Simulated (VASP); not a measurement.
## ScIn: work function with PBEsol

The system is ScIn, a slab with vacuum.

```
In Sc
1.0
     3.19494    0.00000    0.00000
     0.00000    3.19494    0.00000
     0.00000    0.00000   25.94934
In Sc
3 3
Direct
  0.50000 0.50000 0.28902
  0.50000 0.50000 0.45780
  0.50000 0.50000 0.62659
  0.00000 0.00000 0.37341
  0.00000 0.00000 0.54220
  0.00000 0.00000 0.71098
```

```
Program                : VASP 6.6.1
Task                   : work function
Functional             : PBEsol
Potentials or basis    : VASP PAW PBE potentials, release 64 (In_d, Sc_sv)
Cutoff                 : 520 eV
k mesh                 : 6 × 6 × 1
Occupations            : fermi-dirac, width 0.05 eV
Spin                   : no spin polarisation
Dipole correction      : yes
Further INCAR settings : ALGO = Normal; EDIFF = 1e-07
```

* Largest force: 0.444 eV/Å
* Band gap on the k mesh: none (metal or under the smearing width)
* Work function of the upper face: 3.79 eV
* Work function of the lower face: 4.18 eV

Forces in eV/Å, atoms in the order of the input:
```
In   0.000  0.000  0.444
In   0.000  0.000  0.056
In   0.000  0.000  0.093
Sc   0.000  0.000 -0.303
Sc   0.000  0.000  0.023
Sc   0.000  0.000 -0.313
```

Levels at points of the mesh, in eV from the Fermi level:
| k point | band 33 | band 34 | band 35 | band 36 | band 37 | band 38 | band 39 | band 40 |
| --- | --- | --- | --- | --- | --- | --- | --- | --- |
| (0.00, 0.00, 0.00) | -1.74 | -0.22 | -0.20 | -0.14 | -0.10 | 0.22 | 0.71 | 1.11 |
| (0.50, 0.00, 0.00) | -2.50 | -1.38 | -1.18 | -0.49 | -0.04 | 0.14 | 0.15 | 0.29 |
| (0.50, 0.50, 0.00) | -1.40 | -1.40 | -0.64 | -0.64 | -0.41 | 0.82 | 0.85 | 0.95 |

Run time: 5.5 min on 1 thread of Intel(R) Xeon(R) Platinum 8175M CPU @ 2.50GHz (Skylake/Cascade Lake), with other jobs on the host, peak memory 0.36 GiB.

Caveat: the PAW data sets were made with another functional, which shifts forces and pressure a little.
